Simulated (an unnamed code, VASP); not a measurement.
# ScCu in two plane-wave programs

Wanted: the spread between two codes on one cell, functional and k mesh. The cell is taken from a series of runs on this material, whose earlier steps may have relaxed, scaled, displaced or heated it; both programs get it as it stands.

Program: the unnamed code. Level of theory: plane waves, with VASP 6.6.1 beside it; PBE. Results are calculated unless marked as measured.

**1. The starting structure**

The structure is cubic, space group Pm-3m (No. 221). Conventional cell: a = 3.256 Å, b = 3.256 Å, c = 3.256 Å, α = 90.00°, β = 90.00°, γ = 90.00°. Nearest to Sc lie 8 Cu at 2.82 Å. Nearest to Cu lie 8 Sc at 2.82 Å. Farther neighbours are not listed.

Coordinates:

```cif
data_structure
_symmetry_space_group_name_H-M 'Pm-3m'
_symmetry_Int_Tables_number 221
_cell_length_a 3.2560
_cell_length_b 3.2560
_cell_length_c 3.2560
_cell_angle_alpha 90.000
_cell_angle_beta 90.000
_cell_angle_gamma 90.000
_cell_volume 34.52
loop_
_atom_site_label
_atom_site_type_symbol
_atom_site_symmetry_multiplicity
_atom_site_Wyckoff_symbol
_atom_site_fract_x
_atom_site_fract_y
_atom_site_fract_z
_atom_site_occupancy
Sc1 Sc 1 b 0.50000 0.50000 0.50000 1
Cu1 Cu 1 a 0.00000 0.00000 0.00000 1
```

**2. VASP: single point, PBE**

A single point takes one fixed geometry, so differences don't come from the geometry; what else differs is listed under the comparison.

Lines of VASP's logs that name or quote its potential files are left out.

Contents of INCAR:

```
PREC = Accurate ; ENCUT = 520
EDIFF = 1E-6 ; ISMEAR = -1
SIGMA = 0.1 ; LREAL = F
LASPH = T ; NELM = 150
ALGO = Normal ; ISIF = 2
LWAVE = F ; LCHARG = T
ISPIN = 2 ; MAGMOM = 0 0.736
LORBIT = 11 ; NUPDOWN = 0.736
LMAXMIX = 4 ; GGA = PE
LELF = T ; LVHAR = T
NBANDS = 22
```

Contents of POSCAR:

```
ScCu
1.0
    3.2560000000      0.0000000000      0.0000000000
    0.0000000000      3.2560000000      0.0000000000
    0.0000000000      0.0000000000      3.2560000000
Sc Cu
1 1
Direct
    0.5000000000      0.5000000000      0.5000000000
    0.0000000000      0.0000000000      0.0000000000
```

Contents of KPOINTS:

```
regular mesh
0
Gamma
  7 7 7
```

The projector-augmented-wave data sets are Sc_sv and Cu (PBE family, release 64).

Run with:

```sh
$ mpirun -np 1 vasp_std > vasp.out
```

Numbers of over 12 decimals in the logs are rounded to 6 here.

Output:

```text
[banner, memory and clock lines left out]
POSCAR found type information on POSCAR ScCu
 POSCAR found :  2 types and       2 ions
 LDA part: xc-table for (Slater+PW92), standard interpolation
 POSCAR, INCAR and KPOINTS ok, starting setup
 FFT: planning ... GRIDC
 FFT: planning ... GRID_SOFT
 FFT: planning ... GRID
 WAVECAR not read
 entering main loop
N       E                     dE             d eps       ncg     rms          rms(c)
DAV:   1     0.202979511179E+03    0.20298E+03   -0.10624E+04  1848   0.131E+03
DAV:   2    -0.247705213473E+01   -0.20546E+03   -0.19761E+03  1760   0.335E+02
DAV:   3    -0.121290710000E+02   -0.96520E+01   -0.94004E+01  2074   0.930E+01
DAV:   4    -0.123044303480E+02   -0.17536E+00   -0.17529E+00  2246   0.132E+01
DAV:   5    -0.123068179894E+02   -0.23876E-02   -0.23876E-02  2238   0.137E+00    0.124E+01
DAV:   6    -0.122536667187E+02    0.53151E-01   -0.19066E+01  2120   0.835E+01    0.821E+00
DAV:   7    -0.104843274180E+02    0.17693E+01   -0.45657E+00  2186   0.378E+01    0.130E+00
DAV:   8    -0.104754264347E+02    0.89010E-02   -0.23635E-01  2820   0.517E+00    0.131E+00
DAV:   9    -0.104620902255E+02    0.13336E-01   -0.14826E-01  2372   0.751E+00    0.686E-01
DAV:  10    -0.104521316991E+02    0.99585E-02   -0.21860E-02  2420   0.270E+00    0.130E-01
DAV:  11    -0.104522709665E+02   -0.13927E-03   -0.14108E-03  3024   0.601E-01    0.667E-02
DAV:  12    -0.104522057217E+02    0.65245E-04   -0.15610E-04  2722   0.205E-01    0.227E-02
DAV:  13    -0.104521998603E+02    0.58614E-05   -0.17297E-05  2842   0.641E-02    0.778E-03
DAV:  14    -0.104521985193E+02    0.13410E-05   -0.45749E-06  2270   0.338E-02    0.384E-03
DAV:  15    -0.104521984262E+02    0.93183E-07   -0.76384E-07  1042   0.126E-02
   1 F= -.10452198E+02 E0= -.10423940E+02  d E =-.565177E-01  mag=     0.7360
```

Parts of OUTCAR (step 2):

```text
 ion  position               nearest neighbor table
   1  0.500  0.500  0.500-   2 2.82   2 2.82   2 2.82   2 2.82   2 2.82   2 2.82   2 2.82   2 2.82

   2  0.000  0.000  0.000-   1 2.82   1 2.82   1 2.82   1 2.82   1 2.82   1 2.82   1 2.82   1 2.82

The overall configuration has the point symmetry O_h .

----------------------------------------------------------------------------------------

  volume of cell :      34.5186

  direct lattice vectors                    reciprocal lattice vectors
     3.256000000  0.000000000  0.000000000     0.307125307  0.000000000  0.000000000
     0.000000000  3.256000000  0.000000000     0.000000000  0.307125307  0.000000000
     0.000000000  0.000000000  3.256000000     0.000000000  0.000000000  0.307125307

 Following reciprocal coordinates:
            Coordinates               Weight
  0.000000  0.000000  0.000000      1.000000
  0.142857  0.000000  0.000000      6.000000
  0.285714  0.000000  0.000000      6.000000
  0.428571  0.000000  0.000000      6.000000
  0.142857  0.142857  0.000000     12.000000
  0.285714  0.142857  0.000000     24.000000
  0.428571  0.142857  0.000000     24.000000
  0.285714  0.285714  0.000000     12.000000
  0.428571  0.285714  0.000000     24.000000
  0.428571  0.428571  0.000000     12.000000
  0.142857  0.142857  0.142857      8.000000
  0.285714  0.142857  0.142857     24.000000
  0.428571  0.142857  0.142857     24.000000
  0.285714  0.285714  0.142857     24.000000
  0.428571  0.285714  0.142857     48.000000
  0.428571  0.428571  0.142857     24.000000
  0.285714  0.285714  0.285714      8.000000
[...]
3     -22.4946      1.00000
      4     -22.4914      1.00000
      5       0.4182      1.00000
      6       2.0935      1.00000
      7       2.1620      1.00000
      8       2.3984      1.00000
      9       2.4260      1.00000
     10       2.5160      1.00000
     11       5.7120      0.00537
     12       6.3417      0.00001
     13       7.3900      0.00000
     14       7.4923      0.00000
     15       8.3641      0.00000
     16      10.7418      0.00000
     17      13.5128      0.00000
     18      13.7730      0.00000
     19      18.8770      0.00000
     20      19.5423      0.00000
     21      21.1098      0.00000
     22      21.1856      0.00000

 k-point    13 :       0.4286    0.1429    0.1429
  band No.  band energies     occupation
      1     -43.9164      1.00000
      2     -22.6734      1.00000
      3     -22.4867      1.00000
      4     -22.4843      1.00000
      5       1.3977      1.00000
      6       2.0963      1.00000
      7       2.1895      1.00000
      8       2.3422      1.00000
      9       2.4795      1.00000
     10       2.8977      1.00000
     11       4.2137      0.99994
     12       6.4788      0.00000
     13       6.8017      0.00000
     14       7.7494      0.00000
     15       8.4962      0.00000
     16      10.0527      0.00000
     17      14.6678      0.00000
     18      15.0436      0.00000
     19      17.2859      0.00000
     20      17.6900      0.00000
     21      20.8919      0.00000
     22      21.0309      0.00000

 k-point    14 :       0.2857    0.2857    0.1429
  band No.  band energies     occupation
      1     -43.9149      1.00000
      2     -22.5898      1.00000
      3     -22.5825      1.00000
      4     -22.4836      1.00000
      5       1.0880      1.00000
      6       2.0854      1.00000
      7       2.3181      1.00000
      8       2.3837      1.00000
      9       2.3925      1.00000
     10       2.4671      1.00000
     11       5.8363      0.00155
     12       6.0606      0.00017
     13       7.2338      0.00000
     14       7.6806      0.00000
     15       8.1198      0.00000
     16      11.0123      0.00000
     17      12.2189      0.00000
     18      14.3697      0.00000
     19      16.8937      0.00000
     20      19.7748      0.00000
     21      20.0103      0.00000
     22      21.2970      0.00000

 k-point    15 :       0.4286    0.2857    0.1429
  band No.  band energies     occupation
      1     -43.9078      1.00000
      2     -22.6596      1.00000
      3     -22.5765      1.00000
      4     -22.4762      1.00000
      5       1.6488      1.00000
      6       1.9476      1.00000
      7       2.2708      1.00000
      8       2.3353      1.00000
      9       2.4696      1.00000
     10       3.1434      1.00000
     11       4.7305      0.98997
     12       6.1406      0.00007
     13       7.0748      0.00000
     14       8.1790      0.00000
     15       8.3525      0.00000
     16      10.1624      0.00000
     17      12.7877      0.00000
     18      14.9246      0.00000
     19      15.3144      0.00000
     20      18.1349      0.00000
     21      19.7298      0.00000
     22      22.4623      0.00000

------------------------ aborting loop because EDIFF is reached ----------------------------------------

  FORCE on cell =-STRESS in cart. coord.  units (eV):
  Direction    XX          YY          ZZ          XY          YZ          ZX
  --------------------------------------------------------------------------------------
  augment   123.63899   123.63899   123.63899    -0.00000    -0.00000     0.00000
  -------------------------------------------------------------------------------------
  Total        0.2523355      0.2523355      0.2523355      0.0000000     -0.0000000     -0.0000000
  in kB       11.7121278     11.7121278     11.7121278      0.0000000     -0.0000000     -0.0000000
  external PRESSURE =      11.7121278 kB  Pullay stress =       0.0000000 kB

 VOLUME and BASIS-vectors are now :
 -----------------------------------------------------------------------------
  energy-cutoff  :      520.00
  volume of cell :       34.52
      direct lattice vectors                 reciprocal lattice vectors
     3.256000000  0.000000000  0.000000000     0.307125307  0.000000000  0.000000000
     0.000000000  3.256000000  0.000000000     0.000000000  0.307125307  0.000000000
     0.000000000  0.000000000  3.256000000     0.000000000  0.000000000  0.307125307

 POSITION                                       TOTAL-FORCE (eV/Angst)
 -----------------------------------------------------------------------------------
      1.62800      1.62800      1.62800         0.000000      0.000000      0.000000
      0.00000      0.00000      0.00000         0.000000      0.000000      0.000000
 -----------------------------------------------------------------------------------
    total drift:                                0.000000      0.000000     -0.000000

  FREE ENERGIE OF THE ION-ELECTRON SYSTEM (eV)
  ---------------------------------------------------
  free  energy   TOTEN  =       -10.4521984262 eV

  energy  without entropy=      -10.3956806815  energy(sigma->0) =      -10.42393955

 total charge
# of ion       s       p       d       tot
------------------------------------------
    1        2.246   6.146   1.018   9.410
    2        0.533   0.332   9.104   9.969
--------------------------------------------------
tot          2.779   6.478  10.122  19.379

 magnetization (x)
# of ion       s       p       d       tot
------------------------------------------
    1        0.015   0.039   0.290   0.344
    2        0.002   0.069   0.048   0.119
--------------------------------------------------
tot          0.017   0.108   0.338   0.463

[... 5 further parts left out ...]
```

The run ends at a pressure of 1.17 GPa.

**3. The unnamed code: single point, PBE**

The unnamed code runs on its default PAW (the set named soft_2) files.

The same cell, functional, mesh and smearing now go to the unnamed code.

Contents of input.yaml:

```yaml
crystal:
  lattice:
    - [3.256, 0.0, 0.0]
    - [0.0, 3.256, 0.0]
    - [0.0, 0.0, 3.256]
  atoms:
    - { symbol: Sc, position: [0.5, 0.5, 0.5] }
    - { symbol: Cu, position: [0.0, 0.0, 0.0], spin: 0.736 }
magnetization:
  spin_polarized: true
  initial_magnetization: 0.736
  spin_locking: { lock_magnetization: hard }
kpoints:
  mp_grid: { grid: [7, 7, 7] }
hamiltonian:
  xc: pbe
scf:
  occupations: { method: fermi_dirac, width: 0.1 }
  max_iter: 120
  convergence: { dr2_threshold: 1.0e-08 }
basis:
  ecutwfc: 420.0
```

Run with:

```sh
$ dft run input.yaml --threads 1 --pin off --max-ram 2048MiB --backend cpu --events-out ev --progress --plain --runs-dir out
```

Output:

```text
Engine: dft, x86_64-unknown-linux-gnu
Pseudopotentials: kind: paw
Pseudopotential: Sc, paw, valence charge 11, recommended cutoff 420 eV (normal), Sc.paw
Pseudopotential: Cu, paw, valence charge 19, recommended cutoff 420 eV (normal), Cu.paw
Functional definition: PBE
  parameter kappa = 0.804
  parameter beta = 0.066725
  exchange = pbe_x(kappa = kappa, mu = beta*pi^2/3)
  correlation = pbe_c(beta = beta)
Crystal: 2 atoms, lattice volume = 34.519 Å³
Basis set: ecut = 420 eV, 691 PW (Γ)
Bands: 20, of which v1, the nominal top of the filled ones, is band 15 counted from 1 (14 counted from 0)
Symmetry: 48 space group operations
Space group: Pm-3m (ITA 221), of the structure as read, at distance tolerance 3.3e-5 Å
Magnetic group: BNS 221.92 (UNI 1594), of the structure as read, at distance tolerance 3.3e-5 Å
k-points: 20 of 343
Non-local potential: Sc, projectors of the file, l = 0: 3, l = 1: 2, l = 2: 3, l = 3: 1
Non-local potential: Cu, projectors of the file, l = 0: 3, l = 1: 2, l = 2: 3, l = 3: 1
PAW form: soft (Blöchl's): semilocal exchange-correlation on the pseudo side does not see the compensation charge
PAW one-centre angular grid: Sc, 590 points (default); XC on 64 Gauss nodes
PAW one-centre angular grid: Cu, 590 points (default); XC on 64 Gauss nodes
Initial density: superposition of atomic densities (chi_scale 0.1, normalization cell)
Starting moments: Σ|m| = 0.736 μB on 1 of 2 sites
Initial wavefunctions: pseudopotential atomic-orbital guess
Functional: x = pbe(κ = 0.804, μ = 0.219515), c = pbe(β = 0.066725)
SCF iter   1: F=—  HF=-8764.070525 eV  |F-HF|=—  |Δ(HF+E_count)|=         —  Δρ=1.92e-1 (↑1.92e-1 ↓1.87e-1)  dr2=3.82e1  dr2_m=1.19e-2  M=0.736 μB ∫|m|=0.739 μB  β_m=0.30  ethr=3.10e-3  ⟨swp⟩=3.6  Hψ=2929  notcnv=0
preconditioner: auto → none  [metal: Δε(μ)=0.046 eV  Ē_g=4.043 eV  σ=0.100 eV  W_gap=0.11  n_scr=6 (ndim 8)  ℏωp=23.6 eV  f_vac=0.000  D(μ)=3.72/eV (n_scr^D=56)  sad-step TF]
SCF iter   2: F=—  HF=-8763.425384 eV  |F-HF|=—  |Δ(HF+E_count)|=   6.45e-1  Δρ=1.35e-1 (↑3.70e-2 ↓1.35e-1)  dr2=5.60e0  dr2_m=8.61e-1  M=0.736 μB ∫|m|=0.736 μB  β_m=0.25  ethr=3.10e-3  ⟨swp⟩=3.0  Hψ=2317  notcnv=0
SCF iter   3: F=—  HF=-8761.650600 eV  |F-HF|=—  |Δ(HF+E_count)|=    1.77e0  Δρ=6.27e-2 (↑2.00e-2 ↓6.27e-2)  dr2=6.38e-1  dr2_m=4.73e-1  M=0.736 μB ∫|m|=0.736 μB  β_m=0.47  ethr=3.10e-3  ⟨swp⟩=2.0  Hψ=1920  notcnv=0
SCF iter   4: F=—  HF=-8761.554134 eV  |F-HF|=—  |Δ(HF+E_count)|=   9.65e-2  Δρ=3.81e-2 (↑3.81e-2 ↓9.33e-3)  dr2=7.59e-1  dr2_m=6.86e-2  M=0.736 μB ∫|m|=0.736 μB  β_m=0.50  ethr=2.13e-3  ⟨swp⟩=3.0  Hψ=1875  notcnv=0
SCF iter   5: F=—  HF=-8761.480632 eV  |F-HF|=—  |Δ(HF+E_count)|=   7.35e-2  Δρ=7.34e-3 (↑7.34e-3 ↓5.71e-3)  dr2=1.98e-2  dr2_m=9.64e-3  M=0.736 μB ∫|m|=0.736 μB  β_m=0.48  ethr=2.13e-3  ⟨swp⟩=2.1  Hψ=1276  notcnv=0
SCF iter   6: F=—  HF=-8761.476456 eV  |F-HF|=—  |Δ(HF+E_count)|=   4.18e-3  Δρ=2.93e-3 (↑1.46e-3 ↓2.93e-3)  dr2=4.46e-3  dr2_m=4.84e-4  M=0.736 μB ∫|m|=0.736 μB  β_m=0.66  ethr=6.60e-5  ⟨swp⟩=2.4  Hψ=1530  notcnv=0
SCF iter   7: F=—  HF=-8761.475817 eV  |F-HF|=—  |Δ(HF+E_count)|=   6.39e-4  Δρ=8.03e-4 (↑8.03e-4 ↓3.64e-4)  dr2=3.96e-5  dr2_m=1.06e-4  M=0.736 μB ∫|m|=0.736 μB  β_m=0.81  ethr=1.49e-5  ⟨swp⟩=2.1  Hψ=1111  notcnv=0
SCF iter   8: F=—  HF=-8761.475866 eV  |F-HF|=—  |Δ(HF+E_count)|=   4.90e-5  Δρ=4.47e-4 (↑3.23e-4 ↓4.47e-4)  dr2=1.61e-4  dr2_m=1.31e-6  M=0.736 μB ∫|m|=0.736 μB  β_m=0.78  ethr=1.32e-7  ⟨swp⟩=2.0  Hψ=1160  notcnv=0
SCF iter   9: F=—  HF=-8761.475856 eV  |F-HF|=—  |Δ(HF+E_count)|=   1.02e-5  Δρ=3.12e-4 (↑1.25e-4 ↓3.12e-4)  dr2=5.89e-5  dr2_m=2.78e-6  M=0.736 μB ∫|m|=0.736 μB  β_m=0.89  ethr=1.32e-7  ⟨swp⟩=1.5  Hψ=868  notcnv=0
SCF iter  10: F=—  HF=-8761.475838 eV  |F-HF|=—  |Δ(HF+E_count)|=   1.81e-5  Δρ=1.57e-5 (↑5.99e-6 ↓1.57e-5)  dr2=1.47e-7  dr2_m=1.19e-8  M=0.736 μB ∫|m|=0.736 μB  β_m=0.94  ethr=1.32e-7  ⟨swp⟩=1.8  Hψ=965  notcnv=0
SCF iter  11: F=—  HF=-8761.475846 eV  |F-HF|=—  |Δ(HF+E_count)|=   8.67e-6  Δρ=2.84e-6 (↑2.84e-6 ↓1.39e-6)  dr2=5.95e-9  dr2_m=2.55e-10  M=0.736 μB ∫|m|=0.736 μB  β_m=0.97  ethr=3.33e-11  ⟨swp⟩=1.6  Hψ=2144  notcnv=0
SCF iter  12: F=-8761.475846 eV  HF=-8761.475846 eV  |F-HF|=1.47e-10  |Δ(HF+E_count)|=  5.60e-10  Δρ=4.76e-7 (↑3.11e-7 ↓4.76e-7)  dr2=1.71e-10  dr2_m=1.29e-11  M=0.736 μB ∫|m|=0.736 μB  ethr=1.98e-11  ⟨swp⟩=2.0  Hψ=1360  notcnv=0
SCF 1 converged in 12 iterations: F = -8761.475846 eV  dr2 = 1.71e-10
  greatest PAW one-centre occupation: 1.000 electrons in one spin orbital (limit 2), on the Cu atom at site 1 (counted from 0), in its partial waves of l = 0
SCF converged after 12 iterations
Stability checked in part: among states of this total moment the steps that led to this state did not find it unstable. No probe was made; neither looks for a lower state of another moment (fixed_total_moment; see scf.lower_state_search)
Magnetization: 0.7360 μB (15.3680 up, 14.6320 down)
Absolute magnetization: 0.7379 μB (∫|ρ↑−ρ↓|, with the PAW one-centre terms)
Spin contamination: 0.0012 ħ² per cell (⟨S²⟩ above its minimum at these occupations)
Per-site moments (μB) at R_I (Å): [(0.306574, 1.163159), (0.143285, 1.163159)]
Free energy (F): -8761.475846 eV
Harris-Foulkes:  -8761.475846 eV  (|F-HF|=1.47e-10)
Internal energy: -8761.420088 eV  (E = F + TS)
E sigma→0 (E₀):  -8761.447967 eV
Entropy (-TS):   -0.055758 eV (-27.879 meV/atom)
Fermi energy:    12.579413 (↑ 12.851388, ↓ 12.307438) eV
--- Per-component energies (eV) ---
  E_band       = -578.821249
  E_kinetic    = 561.235926
  E_local      = -5630.875163  (includes V_loc(G=0)·N_el)
  E_nonlocal   = 467.779824
  E_hartree    = 2415.075472
  E_xc         = -194.477709
  E_vxc        = -245.471675  (∫ρ·V_xc dr)
  E_paw        = -2614.875566  (= ΣΔE_a)
  E_vpaw       = -561.640447  (= ΣTr[D̂ρ^β])
  E_aug_tail   = 0.000244  (compensation charges beyond the density's cutoff)
  E_ewald      = -3765.283118
  E_smearing   = -0.055758  (= −TS)
  E_closure    = -0.000000  (closes the sum)
  Σ components = -8761.475846   (vs F -8761.475846, Δ=0.00e0)
```

Elapsed: 2.2 s, on 1 thread of Intel Xeon Platinum 8259CL at 2.50GHz (Skylake/Cascade Lake), shared host; peak memory 0.34 GiB.

The column dr2 measures how far the density is from self-consistency, as an energy; F and HF (Harris–Foulkes) agree once it is small.

**4. Comparison**

Known differences besides the potentials themselves: the data sets hold 30 valence electrons in the unnamed code (on its default PAW (the set named soft_2) files) and 22 in VASP; the cutoff is 420 eV in the unnamed code and 520 eV in VASP; site moments are counted in spheres of each program's own size. Total energies have different zeros and are not compared.

The two programs side by side:

```csv
quantity,unnamed code,VASP,difference
"total moment, fixed by the input (μB)",0.74,0.74,0.00
moment on Sc1 (μB),0.31,0.34,-0.04
moment on Cu2 (μB),0.14,0.12,+0.02
```

**5. Outcome**

```yaml
difference_in_moment_on_sc1_single_point_pbe: -0.037 μB
```

In words: The difference in moment on Sc1 is -0.037 μB (single point, PBE). The data sets hold unlike numbers of valence electrons (30 in the unnamed code and 22 in VASP), so part of the differences may come from the potentials. Such differences can come from data sets, numerical settings and the points named under the comparisons, not from the functional's error against experiment.

[Lines on the potential files, build, host, timing and source positions are cut from VASP's logs without a mark.]

[Logs are printed without paths, hosts, clocks, repeated set-up lines and the standing remarks that a program may print on its own settings, such as how far it seeks lower states.]

[Hosts, paths, dates, database ids (printed as entryN), source tags and the programs' standing remarks are cut or masked in the printed files.]

[VASP runs that did not converge can be left out without a line of their own.]
